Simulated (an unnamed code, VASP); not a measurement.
# BiTeI: VASP beside the unnamed code

Wanted: the spread between two codes on one cell, functional and k mesh. The cell is taken from a series of VASP runs on this material, whose earlier steps may have relaxed, scaled or displaced it; both programs get it as it stands.

Calculated with the unnamed code; plane waves, with VASP 6.6.1 beside it; band structure at HSE06 and band structure at PBE0.

## (1) The structure

Symmetry: P3m1, No. 156, trigonal system. Conventional cell: a = 4.396 Å, b = 4.396 Å, c = 7.223 Å, α = 90.00°, β = 90.00°, γ = 120.00°. Nearest to Bi lie 3 Te at 3.05 Å and 3 I at 3.29 Å. Nearest to I lie 3 Bi at 3.29 Å. Te has 3 Bi at 3.05 Å nearest. Farther neighbours and most contacts between anions are not listed.

As a file:

```cif
data_structure
_symmetry_space_group_name_H-M 'P 1'
_symmetry_Int_Tables_number 1
_cell_length_a 4.3957
_cell_length_b 4.3957
_cell_length_c 7.2227
_cell_angle_alpha 90.000
_cell_angle_beta 90.000
_cell_angle_gamma 120.000
_cell_volume 120.86
loop_
_atom_site_label
_atom_site_type_symbol
_atom_site_fract_x
_atom_site_fract_y
_atom_site_fract_z
_atom_site_occupancy
Bi1 Bi 0.00000 0.00000 0.92134 1
I2 I 0.33333 0.66667 0.21109 1
Te3 Te 0.66667 0.33333 0.68688 1
```

## (2) VASP: band structure, HSE06

The same path points are solved in both programs, so levels can be compared one by one.

Lines of VASP's logs that name or quote its potential files are left out.

The run reads the wave functions of an earlier VASP run, which isn't shown here.

INCAR

```
SYSTEM = BiTeI
PREC = Accurate
ENCUT = 350
EDIFF = 1E-06
NELM = 100
ISMEAR = 0
SIGMA = 0.03
LREAL = .FALSE.
ALGO = Normal
LHFCALC = .TRUE.
AEXX = 0.25
GGA = PE
HFSCREEN = 0.2
LASPH = .TRUE.
NBANDS = 20
PRECFOCK = Fast
LORBIT = 11
LWAVE = .FALSE.
LCHARG = .FALSE.
KPAR = 4
```

POSCAR

```
BiTeI
1.0
    4.3956872641      0.0000000000      0.0000000000
   -2.1978436321      3.8067768378      0.0000000000
    0.0000000000      0.0000000000      7.2227183500
Bi I Te
1 1 1
Direct
    0.0000000000      0.0000000000      0.9213350900
    0.3333333333      0.6666666667      0.2110858600
    0.6666666667      0.3333333333      0.6868790400
```

KPOINTS

```
Automatic mesh
0
Gamma
4 4 2
0 0 0
```

KPOINTS_OPT

```
Line mode
10
Line-mode
Reciprocal
  0.00000000   0.00000000   0.00000000 GAMMA
  0.50000000   0.00000000   0.00000000 M

  0.50000000   0.00000000   0.00000000 M
  0.33333333   0.33333333   0.00000000 K

  0.33333333   0.33333333   0.00000000 K
  0.00000000   0.00000000   0.00000000 GAMMA

  0.00000000   0.00000000   0.00000000 GAMMA
  0.00000000   0.00000000   0.50000000 A

  0.00000000   0.00000000   0.50000000 A
  0.50000000   0.00000000   0.50000000 L

  0.50000000   0.00000000   0.50000000 L
  0.33333333   0.33333333   0.50000000 H

  0.33333333   0.33333333   0.50000000 H
  0.00000000   0.00000000   0.50000000 A

  0.50000000   0.00000000   0.50000000 L
  0.50000000   0.00000000   0.00000000 M

  0.33333333   0.33333333   0.00000000 K
  0.33333333   0.33333333   0.50000000 H
```

The projector-augmented-wave data sets are Bi_d, I and Te (PBE family, release 64).

Run with:

```
mpirun -np 4 vasp_std
```

Numbers of over 12 decimals in the logs are rounded to 6 here.

Output:

```text
[banner, memory and clock lines left out]
running    4 mpi-ranks, on    1 nodes
 distrk:  each k-point on    1 cores,    4 groups
 distr:  one band on    1 cores,    1 groups

 POSCAR found type information on POSCAR BiI Te
 POSCAR found :  3 types and       3 ions
 LDA part: xc-table for (Slater+PW92), standard interpolation
 found WAVECAR, reading the header
 POSCAR, INCAR and KPOINTS ok, starting setup
 FFT: planning ... GRIDC
 FFT: planning ... GRID_SOFT
 FFT: planning ... GRID
 reading WAVECAR
 the WAVECAR file was read successfully
 initial charge from wavefunction
 entering main loop
       N       E                     dE             d eps       ncg     rms          rms(c)
DAV:   1    -0.118051010776E+02   -0.11805E+02   -0.23608E+00   356   0.138E+01    0.109E+01
DAV:   2    -0.118208569994E+02   -0.15756E-01   -0.10636E-01   372   0.202E+00    0.727E+00
DAV:   3    -0.118157352458E+02    0.51218E-02   -0.15673E-02   464   0.920E-01    0.460E+00
DAV:   4    -0.118152282182E+02    0.50703E-03   -0.41651E-03   380   0.428E-01    0.280E+00
DAV:   5    -0.118150910370E+02    0.13718E-03   -0.53649E-04   380   0.198E-01    0.167E+00
DAV:   6    -0.118150109045E+02    0.80132E-04   -0.10328E-04   392   0.911E-02    0.994E-01
DAV:   7    -0.118149949737E+02    0.15931E-04   -0.38057E-05   372   0.420E-02    0.595E-01
DAV:   8    -0.118149939757E+02    0.99801E-06   -0.85748E-06   432   0.188E-02
   1 F= -.11814994E+02 E0= -.11814994E+02  d E =-.588414E-26
 Start KPOINTS_OPT (optional k-point list driver)
k-point batch [1-8\90]
       N       E                     dE             ncg
DAV:   1    -0.104941416829E+03   -0.20720E+04      336
DAV:   2    -0.177759732122E+04   -0.16727E+04      372
DAV:   3    -0.197247261563E+04   -0.19488E+03      368
DAV:   4    -0.198196793024E+04   -0.94953E+01      408
DAV:   5    -0.198220882414E+04   -0.24089E+00      444
DAV:   6    -0.198221471855E+04   -0.58944E-02      456
DAV:   7    -0.198221480315E+04   -0.84604E-04      436
DAV:   8    -0.198221480428E+04   -0.11252E-05      292
DAV:   9    -0.198221480434E+04   -0.66708E-07      236
[...]
k-point batch [89-90\90]
       N       E                     dE             ncg
DAV:   1     0.423843509671E+04   -0.14542E+04       80
DAV:   2     0.383531701231E+04   -0.40312E+03       92
DAV:   3     0.379142096211E+04   -0.43896E+02       92
DAV:   4     0.378956890517E+04   -0.18521E+01      120
DAV:   5     0.378953883610E+04   -0.30069E-01      112
DAV:   6     0.378953808319E+04   -0.75291E-03      128
DAV:   7     0.378953807153E+04   -0.11657E-04      108
DAV:   8     0.378953807138E+04   -0.14315E-06       72
```

OUTCAR, selected parts (step 2):

```text
ion  position               nearest neighbor table
   1  0.000  0.000  0.921-   3 3.05   3 3.05   3 3.05   2 3.29   2 3.29   2 3.29
   2  0.333  0.667  0.211-   1 3.29   1 3.29   1 3.29
   3  0.667  0.333  0.687-   1 3.05   1 3.05   1 3.05

  LATTYP: Found a hexagonal cell.
 ALAT       =     4.3956872641
 C/A-ratio  =     1.6431374472

 Subroutine GETGRP returns: Found  6 space group operations
 (whereof  6 operations were pure point group operations)

The static configuration has the point symmetry C_3v.

 Found      8 irreducible k-points:

   k-points           NKPTS =      8   k-points in BZ     NKDIM =     32   number of bands    NBANDS=     20

   dimension x,y,z NGX =    28 NGY =   28 NGZ =   48
   dimension x,y,z NGXF=    56 NGYF=   56 NGZF=   96

   ENCUT  =  350.0 eV  25.72 Ry    5.07 a.u.   6.71  6.71 11.02*2*pi/ulx,y,z

   NELECT =      28.0000    total number of electrons

 k-points in reciprocal lattice and weights: Automatic mesh
   0.00000000  0.00000000  0.00000000       0.031
   0.25000000  0.00000000  0.00000000       0.188
   0.50000000  0.00000000  0.00000000       0.094
   0.25000000  0.25000000  0.00000000       0.188
   0.00000000  0.00000000  0.50000000       0.031
   0.25000000  0.00000000  0.50000000       0.188
   0.50000000  0.00000000  0.50000000       0.094
   0.25000000  0.25000000  0.50000000       0.188

  exchange ACFDT corr.  =         0.00000000  see jH, gK, PRB 81, 115126

 average (electrostatic) potential at core
       1-101.3836       2 -87.9332       3 -86.2721

 E-fermi :   3.3407

 k-point     1 :       0.0000    0.0000    0.0000
  band No.  band energies     occupation
    ...
     10       1.7778      2.00000
     11       1.7778      2.00000
     12       2.3585      2.00000
     13       2.3585      2.00000
     14       2.4491      2.00000
     15       5.2903      0.00000
     16       5.8747      0.00000
     17       5.8747      0.00000
     18       9.7828      0.00000
     19      10.3733      0.00000
    ...

 k-point     2 :       0.2500    0.0000    0.0000
  band No.  band energies     occupation
    ...
     10       0.5143      2.00000
     11       0.9216      2.00000
     12       2.1161      2.00000
     13       2.3802      2.00000
     14       2.7985      2.00000
     15       5.5420      0.00000
     16       6.3938      0.00000
     17       6.7548      0.00000
     18       9.1366      0.00000
     19      10.6396      0.00000
    ...

 k-point     3 :       0.5000    0.0000    0.0000
  band No.  band energies     occupation
    ...
     10      -0.0705      2.00000
     11       0.3897      2.00000
     12       1.0706      2.00000
     13       2.2180      2.00000
     14       2.5621      2.00000
     15       5.5330      0.00000
     16       6.5880      0.00000
     17       7.7564      0.00000
     18       8.3673      0.00000
     19      11.7592      0.00000
    ...

  energy-cutoff  :      350.00
  volume of cell :      120.86
      direct lattice vectors                 reciprocal lattice vectors
     4.395687264  0.000000000  0.000000000     0.227495711  0.131344710  0.000000000
    -2.197843632  3.806776838  0.000000000     0.000000000  0.262689420  0.000000000
     0.000000000  0.000000000  7.222718350     0.000000000  0.000000000  0.138452028

 POSITION                                       TOTAL-FORCE (eV/Angst)
 -----------------------------------------------------------------------------------
      0.00000      0.00000      6.65454         0.000000      0.000000     -0.132600
     -0.00000      2.53785      1.52461        -0.000000      0.000000     -0.107895
      2.19784      1.26893      4.96113         0.000000     -0.000000      0.240495
 -----------------------------------------------------------------------------------
    total drift:                                0.000017     -0.000029     -0.001530

  FREE ENERGIE OF THE ION-ELECTRON SYSTEM (eV)
  ---------------------------------------------------
  free  energy   TOTEN  =       -11.8149939757 eV

  energy  without entropy=      -11.8149939757  energy(sigma->0) =      -11.81499398

 total charge
# of ion       s       p       d       tot
------------------------------------------
    1        1.671   1.035   9.949  12.654
    2        1.515   2.834   0.012   4.361
    3        1.356   2.069   0.020   3.445
--------------------------------------------------
tot          4.541   5.938   9.981  20.460

[... 3 further parts left out ...]
```

[end of part 1 of 3]

[Lines on the potential files, build, host, timing and source positions are cut from VASP's logs without a mark.]

[Logs are printed without paths, hosts, clocks, repeated set-up lines and the standing remarks that a program may print on its own settings, such as how far it seeks lower states.]

[Hosts, paths, dates, database ids (printed as entryN), source tags and the programs' standing remarks are cut or masked in the printed files.]
